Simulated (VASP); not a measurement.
# CoSi: structure and properties in VASP, part 2 of 8

How well does PBE + D3(BJ) + U reproduce what experiment finds for CoSi? The cell is relaxed first, and properties follow on it. The start is a cell from a database of measured crystal structures.

VASP 6.6.1; PBE with D3(BJ), DFT+U (Co d 5 eV), spin-polarised from a ferromagnetic start; plane waves and PAW (Co, Si).

So far: Set-up; Full relaxation (PBE + D3(BJ) + U).

The database entry behind the starting cell differs from later determinations by our own check (0.1 to 0.3 % short, probably kX units), so it need not match the best structure at ambient conditions.

### Step 2. Full relaxation (PBE + D3(BJ) + U) (continued)

OUTCAR, selected parts (step 2):

```text
ion  position               nearest neighbor table
   1  0.140  0.140  0.140-   5 2.28   6 2.33   7 2.33   8 2.33   7 2.47   8 2.47   6 2.47   2 2.72
                             4 2.72   2 2.72   4 2.72   3 2.72   3 2.72
   2  0.360  0.860  0.640-   6 2.28   5 2.33   7 2.33   8 2.33   7 2.47   8 2.47   5 2.47   1 2.72
                             3 2.72   1 2.72   3 2.72   4 2.72   4 2.72
   3  0.640  0.360  0.860-   7 2.28   6 2.33   5 2.33   8 2.33   8 2.47   6 2.47   5 2.47   4 2.72
                             2 2.72   2 2.72   4 2.72   1 2.72   1 2.72
   4  0.860  0.640  0.360-   8 2.28   6 2.33   7 2.33   5 2.33   6 2.47   5 2.47   7 2.47   3 2.72
                             1 2.72   1 2.72   3 2.72   2 2.72   2 2.72
   5  0.843  0.843  0.843-   1 2.28   2 2.33   3 2.33   4 2.33   3 2.47   4 2.47   2 2.47   6 2.75
                             7 2.75   8 2.75   6 2.75   8 2.75   7 2.75
   6  0.657  0.157  0.343-   2 2.28   1 2.33   3 2.33   4 2.33   3 2.47   4 2.47   1 2.47   8 2.75
                             5 2.75   5 2.75   7 2.75   7 2.75   8 2.75
   7  0.343  0.657  0.157-   3 2.28   2 2.33   1 2.33   4 2.33   4 2.47   2 2.47   1 2.47   8 2.75
                             5 2.75   8 2.75   6 2.75   6 2.75   5 2.75
   8  0.157  0.343  0.657-   4 2.28   2 2.33   3 2.33   1 2.33   2 2.47   1 2.47   3 2.47   7 2.75
                             5 2.75   7 2.75   5 2.75   6 2.75   6 2.75

  LATTYP: Found a simple cubic cell.
 ALAT       =     4.4380000000

 Subroutine GETGRP returns: Found 12 space group operations
 (whereof  3 operations were pure point group operations)

The static configuration has the point symmetry C_3 .
 The point group associated with its full space group is T   .

 Found     11 irreducible k-points:

   k-points           NKPTS =     11   k-points in BZ     NKDIM =     11   number of bands    NBANDS=     43

   dimension x,y,z NGX =    30 NGY =   30 NGZ =   30
   dimension x,y,z NGXF=    60 NGYF=   60 NGZF=   60

   ENCUT  =  400.0 eV  29.40 Ry    5.42 a.u.   7.24  7.24  7.24*2*pi/ulx,y,z

   NELECT =      52.0000    total number of electrons

 k-points in reciprocal lattice and weights: Automatic mesh
   0.00000000  0.00000000  0.00000000       0.008
   0.20000000  0.00000000  0.00000000       0.048
   0.40000000  0.00000000  0.00000000       0.048
   0.20000000  0.20000000  0.00000000       0.096
   0.40000000  0.20000000  0.00000000       0.096
  -0.20000000  0.40000000  0.00000000       0.096
   0.40000000  0.40000000  0.00000000       0.096
   0.20000000  0.20000000  0.20000000       0.064
   0.40000000  0.20000000  0.20000000       0.192
   0.40000000  0.40000000  0.20000000       0.192
   0.40000000  0.40000000  0.40000000       0.064

 Edisp (eV)   -4.02532

atom =   1  type =  1  l = 2

 onsite density matrix

spin component  1

  0.8966 -0.0169 -0.0122 -0.0169  0.0004
 -0.0169  0.8966  0.0057 -0.0169 -0.0108
 -0.0122  0.0057  0.8752  0.0065  0.0000
 -0.0169 -0.0169  0.0065  0.8966  0.0103
  0.0004 -0.0108  0.0000  0.0103  0.8752

spin component  2

  0.6231  0.1110  0.1523  0.1110 -0.0368
  0.1110  0.6231 -0.0443  0.1110  0.1503
  0.1523 -0.0443  0.7126 -0.1081  0.0000
  0.1110  0.1110 -0.1081  0.6231 -0.1135
 -0.0368  0.1503  0.0000 -0.1135  0.7126

 occupancies and eigenvectors

  o =  0.3958  v =  0.0000  0.0000  0.0000  0.0000  0.0000  0.4252  0.2671 -0.4033 -0.6923 -0.3254      0.0000  0.0000  0.0000  0.0000  0.0000  0.0000  0.0000  0.0000  0.0000  0.0000
  o =  0.3958  v =  0.0000  0.0000  0.0000  0.0000  0.0000 -0.5539  0.6452  0.3254 -0.0913 -0.4033      0.0000  0.0000  0.0000  0.0000  0.0000  0.0000  0.0000  0.0000  0.0000  0.0000
  o =  0.8289  v =  0.0000  0.0000  0.0000  0.0000  0.0000 -0.4224  0.1895 -0.8417  0.2329  0.1515      0.0000  0.0000  0.0000  0.0000  0.0000  0.0000  0.0000  0.0000  0.0000  0.0000
  o =  0.8289  v =  0.0000  0.0000  0.0000  0.0000  0.0000  0.0251 -0.3783 -0.1515  0.3532 -0.8417      0.0000  0.0000  0.0000  0.0000  0.0000  0.0000  0.0000  0.0000  0.0000  0.0000
  o =  0.8451  v =  0.0000  0.0000  0.0000  0.0000  0.0000 -0.5774 -0.5774 -0.0000 -0.5774  0.0000      0.0000  0.0000  0.0000  0.0000  0.0000  0.0000  0.0000  0.0000  0.0000  0.0000
  o =  0.8628  v =  0.5774  0.5774 -0.0000  0.5774 -0.0000  0.0000  0.0000  0.0000  0.0000  0.0000      0.0000  0.0000  0.0000  0.0000  0.0000  0.0000  0.0000  0.0000  0.0000  0.0000
  o =  0.8701  v =  0.2650 -0.1404  0.9435 -0.1246 -0.0664  0.0000  0.0000  0.0000  0.0000  0.0000      0.0000  0.0000  0.0000  0.0000  0.0000  0.0000  0.0000  0.0000  0.0000  0.0000
  o =  0.8701  v =  0.0091  0.2249  0.0664 -0.2340  0.9435  0.0000  0.0000  0.0000  0.0000  0.0000      0.0000  0.0000  0.0000  0.0000  0.0000  0.0000  0.0000  0.0000  0.0000  0.0000
  o =  0.9186  v = -0.7600  0.2615  0.3215  0.4985  0.0460  0.0000  0.0000  0.0000  0.0000  0.0000      0.0000  0.0000  0.0000  0.0000  0.0000  0.0000  0.0000  0.0000  0.0000  0.0000
  o =  0.9186  v = -0.1369  0.7266  0.0460 -0.5898 -0.3215  0.0000  0.0000  0.0000  0.0000  0.0000      0.0000  0.0000  0.0000  0.0000  0.0000  0.0000  0.0000  0.0000  0.0000  0.0000

atom =   2  type =  1  l = 2

 onsite density matrix

spin component  1

  0.8966  0.0169 -0.0122  0.0169  0.0004
  0.0169  0.8966 -0.0057 -0.0169  0.0108
 -0.0122 -0.0057  0.8752 -0.0065 -0.0000
  0.0169 -0.0169 -0.0065  0.8966 -0.0103
  0.0004  0.0108 -0.0000 -0.0103  0.8752

spin component  2

  0.6231 -0.1110  0.1523 -0.1110 -0.0368
 -0.1110  0.6231  0.0443  0.1110 -0.1503
  0.1523  0.0443  0.7126  0.1081  0.0000
 -0.1110  0.1110  0.1081  0.6231  0.1135
 -0.0368 -0.1503  0.0000  0.1135  0.7126

 occupancies and eigenvectors

  o =  0.3958  v =  0.0000  0.0000  0.0000  0.0000  0.0000 -0.6874 -0.2370  0.5173 -0.4504 -0.0310      0.0000  0.0000  0.0000  0.0000  0.0000  0.0000  0.0000  0.0000  0.0000  0.0000
  o =  0.3958  v =  0.0000  0.0000  0.0000  0.0000  0.0000  0.1232  0.6569  0.0310 -0.5337  0.5173      0.0000  0.0000  0.0000  0.0000  0.0000  0.0000  0.0000  0.0000  0.0000  0.0000
  o =  0.8289  v =  0.0000  0.0000  0.0000  0.0000  0.0000  0.4019  0.0864  0.8525  0.3155  0.0690      0.0000  0.0000  0.0000  0.0000  0.0000  0.0000  0.0000  0.0000  0.0000  0.0000
  o =  0.8289  v =  0.0000  0.0000  0.0000  0.0000  0.0000  0.1323  0.4142  0.0690 -0.2819 -0.8525      0.0000  0.0000  0.0000  0.0000  0.0000  0.0000  0.0000  0.0000  0.0000  0.0000
  o =  0.8451  v =  0.0000  0.0000  0.0000  0.0000  0.0000  0.5774 -0.5774 -0.0000 -0.5774 -0.0000      0.0000  0.0000  0.0000  0.0000  0.0000  0.0000  0.0000  0.0000  0.0000  0.0000
[...]
0.0169  0.0169  0.0065  0.8966  0.0103
 -0.0004  0.0108  0.0000  0.0103  0.8752

spin component  2

  0.6231  0.1110 -0.1523 -0.1110  0.0368
  0.1110  0.6231  0.0443 -0.1110 -0.1503
 -0.1523  0.0443  0.7126 -0.1081  0.0000
 -0.1110 -0.1110 -0.1081  0.6231 -0.1135
  0.0368 -0.1503  0.0000 -0.1135  0.7126

 occupancies and eigenvectors

  o =  0.3958  v =  0.0000  0.0000  0.0000  0.0000  0.0000  0.5269  0.1334  0.4600  0.6603  0.2386      0.0000  0.0000  0.0000  0.0000  0.0000  0.0000  0.0000  0.0000  0.0000  0.0000
  o =  0.3958  v =  0.0000  0.0000  0.0000  0.0000  0.0000 -0.4583  0.6855 -0.2386  0.2272  0.4600      0.0000  0.0000  0.0000  0.0000  0.0000  0.0000  0.0000  0.0000  0.0000  0.0000
  o =  0.8289  v =  0.0000  0.0000  0.0000  0.0000  0.0000  0.4050 -0.0965 -0.8539  0.3085 -0.0481      0.0000  0.0000  0.0000  0.0000  0.0000  0.0000  0.0000  0.0000  0.0000  0.0000
  o =  0.8289  v =  0.0000  0.0000  0.0000  0.0000  0.0000 -0.1224  0.4120  0.0481  0.2895 -0.8539      0.0000  0.0000  0.0000  0.0000  0.0000  0.0000  0.0000  0.0000  0.0000  0.0000
  o =  0.8451  v =  0.0000  0.0000  0.0000  0.0000  0.0000  0.5774  0.5774  0.0000 -0.5774 -0.0000      0.0000  0.0000  0.0000  0.0000  0.0000  0.0000  0.0000  0.0000  0.0000  0.0000
  o =  0.8628  v =  0.5774  0.5774  0.0000 -0.5774 -0.0000  0.0000  0.0000  0.0000  0.0000  0.0000      0.0000  0.0000  0.0000  0.0000  0.0000  0.0000  0.0000  0.0000  0.0000  0.0000
  o =  0.8701  v = -0.2641  0.1528  0.9383 -0.1113 -0.1192  0.0000  0.0000  0.0000  0.0000  0.0000      0.0000  0.0000  0.0000  0.0000  0.0000  0.0000  0.0000  0.0000  0.0000  0.0000
  o =  0.8701  v = -0.0239 -0.2167  0.1192 -0.2407  0.9383  0.0000  0.0000  0.0000  0.0000  0.0000      0.0000  0.0000  0.0000  0.0000  0.0000  0.0000  0.0000  0.0000  0.0000  0.0000
  o =  0.9186  v = -0.7123  0.6145 -0.2948 -0.0978  0.1361  0.0000  0.0000  0.0000  0.0000  0.0000      0.0000  0.0000  0.0000  0.0000  0.0000  0.0000  0.0000  0.0000  0.0000  0.0000
  o =  0.9186  v = -0.2983 -0.4677 -0.1361 -0.7660 -0.2948  0.0000  0.0000  0.0000  0.0000  0.0000      0.0000  0.0000  0.0000  0.0000  0.0000  0.0000  0.0000  0.0000  0.0000  0.0000

 average (electrostatic) potential at core
       1 -75.6138       2 -75.6138       3 -75.6138       4 -75.6138       5 -77.3732
       6 -77.3732       7 -77.3732       8 -77.3732

 E-fermi :  13.0426

 spin component 1
 k-point     1 :       0.0000    0.0000    0.0000
  band No.  band energies     occupation
    ...
     23       9.9420      1.00000
     24       9.9420      1.00000
     25      10.6122      1.00000
     26      10.6122      1.00000
     27      10.6122      1.00000
     28      14.2080      0.00000
     29      14.2080      0.00000
     30      14.2080      0.00000
     31      14.4845      0.00000
     32      14.4845      0.00000
    ...

 k-point     2 :       0.2000    0.0000    0.0000
  band No.  band energies     occupation
    ...
     23       9.8438      1.00000
     24       9.9578      1.00000
     25      10.4703      1.00000
     26      10.5919      1.00000
     27      11.7776      1.00000
     28      13.1308      0.00630
     29      13.1469      0.00159
     30      13.5501      0.00000
     31      14.0188      0.00000
     32      15.2832      0.00000
    ...

 k-point     3 :       0.4000    0.0000    0.0000
  band No.  band energies     occupation
    ...
     26      10.6130      1.00000
     27      11.9983      1.00000
     28      12.2075      1.00000
     29      12.6867      1.00000
     30      12.8048      1.00000
     31      15.3560      0.00000
     32      16.0792      0.00000
     33      16.3335      0.00000
     34      16.6088      0.00000
     35      17.0100      0.00000
    ...

 k-point     4 :       0.2000    0.2000    0.0000
  band No.  band energies     occupation
    ...
     24       9.8672      1.00000
     25      10.4036      1.00000
     26      10.7739      1.00000
     27      11.7619      1.00000
     28      13.0368      0.56464
     29      13.1242      0.01046
     30      13.6829      0.00000
     31      14.0894      0.00000
     32      14.4489      0.00000
     33      16.0711      0.00000
    ...

 k-point     5 :       0.4000    0.2000    0.0000
  band No.  band energies     occupation
    ...
     24       9.9144      1.00000
     25       9.9951      1.00000
     26      10.2924      1.00000
     27      12.1957      1.00000
     28      12.6906      1.00000
     29      13.1355      0.00429
     30      13.6927      0.00000
     31      14.3685      0.00000
     32      15.1760      0.00000
     33      15.4393      0.00000
    ...

 k-point     6 :      -0.2000    0.4000    0.0000
  band No.  band energies     occupation
    ...
     24       9.8752      1.00000
     25      10.1550      1.00000
     26      10.5286      1.00000
     27      11.8294      1.00000
     28      12.3186      1.00000
     29      13.3536      0.00000
     30      13.8660      0.00000
     31      14.5683      0.00000
     32      15.1646      0.00000
     33      15.4478      0.00000
    ...

 Edisp (eV)   -4.02710

  Total       0.03903     0.03903     0.03903     0.00000     0.00000    -0.00000
  in kB       0.73481     0.73481     0.73481     0.00000     0.00000    -0.00000
  external pressure =        0.73 kB  Pullay stress =        0.00 kB

  energy-cutoff  :      400.00
  volume of cell :       85.09
      direct lattice vectors                 reciprocal lattice vectors
     4.398423759  0.000000000  0.000000000     0.227354174 -0.000000000  0.000000000
     0.000000000  4.398423759 -0.000000000    -0.000000000  0.227354174 -0.000000000
    -0.000000000  0.000000000  4.398423759    -0.000000000  0.000000000  0.227354174

 POSITION                                       TOTAL-FORCE (eV/Angst)
 -----------------------------------------------------------------------------------
      0.61604      0.61604      0.61604         0.004462      0.004462      0.004462
      1.58317      3.78238      2.81525        -0.004462     -0.004462      0.004462
      2.81525      1.58317      3.78238         0.004462     -0.004462     -0.004462
      3.78238      2.81525      1.58317        -0.004462      0.004462     -0.004462
      3.71269      3.71269      3.71269        -0.001017     -0.001017     -0.001017
      2.88494      0.68573      1.51348         0.001017      0.001017     -0.001017
      1.51348      2.88494      0.68573        -0.001017      0.001017      0.001017
      0.68573      1.51348      2.88494         0.001017     -0.001017      0.001017
 -----------------------------------------------------------------------------------
    total drift:                                0.000001      0.000001      0.000000

  FREE ENERGIE OF THE ION-ELECTRON SYSTEM (eV)
  ---------------------------------------------------
  free  energy   TOTEN  =       -41.8811320085 eV

  energy  without entropy=      -41.8796199798  energy(sigma->0) =      -41.88037599

 reached required accuracy - stopping structural energy minimisation

 total charge
# of ion       s       p       d       tot
------------------------------------------
    1        0.444   0.649   7.694   8.786
    2        0.444   0.649   7.694   8.786
    3        0.444   0.649   7.694   8.786
    4        0.444   0.649   7.694   8.786
    5        0.737   0.893   0.000   1.629
    6        0.737   0.893   0.000   1.629
    7        0.737   0.893   0.000   1.629
    8        0.737   0.893   0.000   1.629
--------------------------------------------------
tot          4.723   6.165  30.774  41.663

 magnetization (x)
# of ion       s       p       d       tot
------------------------------------------
    1       -0.001  -0.018   1.147   1.128
    2       -0.001  -0.018   1.147   1.128
    3       -0.001  -0.018   1.147   1.128
    4       -0.001  -0.018   1.147   1.128
    5        0.001  -0.027   0.000  -0.026
    6        0.001  -0.027   0.000  -0.026
    7        0.001  -0.027   0.000  -0.026
    8        0.001  -0.027   0.000  -0.026
--------------------------------------------------
tot         -0.000  -0.177   4.587   4.409

[... 6 further parts left out ...]
```

The magnetic state follows from one typed start and may not be the lowest. The k-mesh is coarse for a metal. A U on the itinerant d states of such a compound is hard to justify; it moves the bands at the Fermi level and favours large moments. Dispersion corrections of this kind ignore metallic screening and tend to overbind metals. The run keeps the 12 symmetry operations of its start, so it cannot find a distortion of lower symmetry.

The steps of the relaxation:

| step | energy less that of the first step (eV) | largest force (eV/Å) | pressure (GPa) | volume (Å³) |
| --- | --- | --- | --- | --- |
| 1 | 0.0000 | 0.1034 | -4.97 | 87.41 |
| 2 | -0.0084 | 0.0801 | 4.98 | 83.19 |
| 3 | -0.0374 | 0.0780 | 0.05 | 85.12 |
| 4 | -0.0382 | 0.0285 | 0.02 | 85.13 |
| 5 | -0.0383 | 0.0155 | -0.04 | 85.13 |
| 6 | -0.0384 | 0.0077 | 0.07 | 85.09 |

| conventional cell, symmetrised | before | after | change |
| --- | --- | --- | --- |
| a (Å) | 4.438 | 4.398 | -0.9 % |
| b (Å) | 4.438 | 4.398 | -0.9 % |
| c (Å) | 4.438 | 4.398 | -0.9 % |
| volume (Å³/atom) | 10.93 | 10.64 | -2.7 % |

Final coordinates:

```cif
data_structure
_symmetry_space_group_name_H-M 'P 1'
_symmetry_Int_Tables_number 1
_cell_length_a 4.3984
_cell_length_b 4.3984
_cell_length_c 4.3984
_cell_angle_alpha 90.000
_cell_angle_beta 90.000
_cell_angle_gamma 90.000
_cell_volume 85.09
loop_
_atom_site_label
_atom_site_type_symbol
_atom_site_fract_x
_atom_site_fract_y
_atom_site_fract_z
_atom_site_occupancy
Co1 Co 0.14006 0.14006 0.14006 1
Co2 Co 0.35994 0.85994 0.64006 1
Co3 Co 0.64006 0.35994 0.85994 1
Co4 Co 0.85994 0.64006 0.35994 1
Si5 Si 0.84410 0.84410 0.84410 1
Si6 Si 0.65590 0.15590 0.34410 1
Si7 Si 0.34410 0.65590 0.15590 1
Si8 Si 0.15590 0.34410 0.65590 1
```

This step gave:

```yaml
electrons: 52
bands: 43
irreducible_k_points: 11
symmetry_operations: 12
free_energy_toten: -41.88 eV
energy_at_zero_smearing: -41.88 eV
fermi_energy: 13.04 eV
pressure: 0.07348 GPa
moment_of_the_cell_from_the_last_line_of_the_log: 4 μB
metallic: yes
scf_cycles_over_all_ionic_steps: 62
```

Spin moment in the PAW sphere by atom:

| atom | spin moment in the PAW sphere (μB) |
| --- | --- |
| Co1 | 1.13 |
| Co2 | 1.13 |
| Co3 | 1.13 |
| Co4 | 1.13 |
| Si5 | -0.03 |
| Si6 | -0.03 |
| Si7 | -0.03 |
| Si8 | -0.03 |

It ends with a largest force of 0.008 eV/Å and a pressure of 0.07 GPa. The volume lies -2.7 % from that of the database's start, which holds the thermal and zero-point expansion of its experiment.

Measured cost of this study's runs, whether or not they are used above (VASP, PBE+U+D3(BJ), spin-polarised, CoSi, 8 atoms, cutoff 400 eV), all on 4 MPI ranks of Intel Xeon Platinum 8259CL at 2.50GHz (Skylake/Cascade Lake), shared host:

| run | k-mesh | runs | wall time |
| --- | --- | --- | --- |
| cell relaxation | 5×5×5 | 2 | 30 to 93 s each |
| SCF | 5×5×5 | 1 | 27 s |
| SCF and bands | 5×5×5 | 1 | 99 s |
| SCF and DOS | 7×7×7 | 1 | 65 s |
| SCF and field gradients | 5×5×5 | 1 | 38 s |

(Continued in part 3 of 8.)

[Lines on the potential files, build, host, timing and source positions are cut from VASP's logs without a mark.]

[Logs are printed without paths, hosts, clocks, repeated set-up lines and the standing remarks that a program may print on its own settings, such as how far it seeks lower states.]

[Hosts, paths, dates, database ids (printed as entryN), source tags and the programs' standing remarks are cut or masked in the printed files.]

[A measured line is paired with the nearest computed mode of its activity, which favours agreement.]

[In band tables of VASP the shares of atoms and orbitals are scaled to a sum of 1 inside the atoms' spheres.]
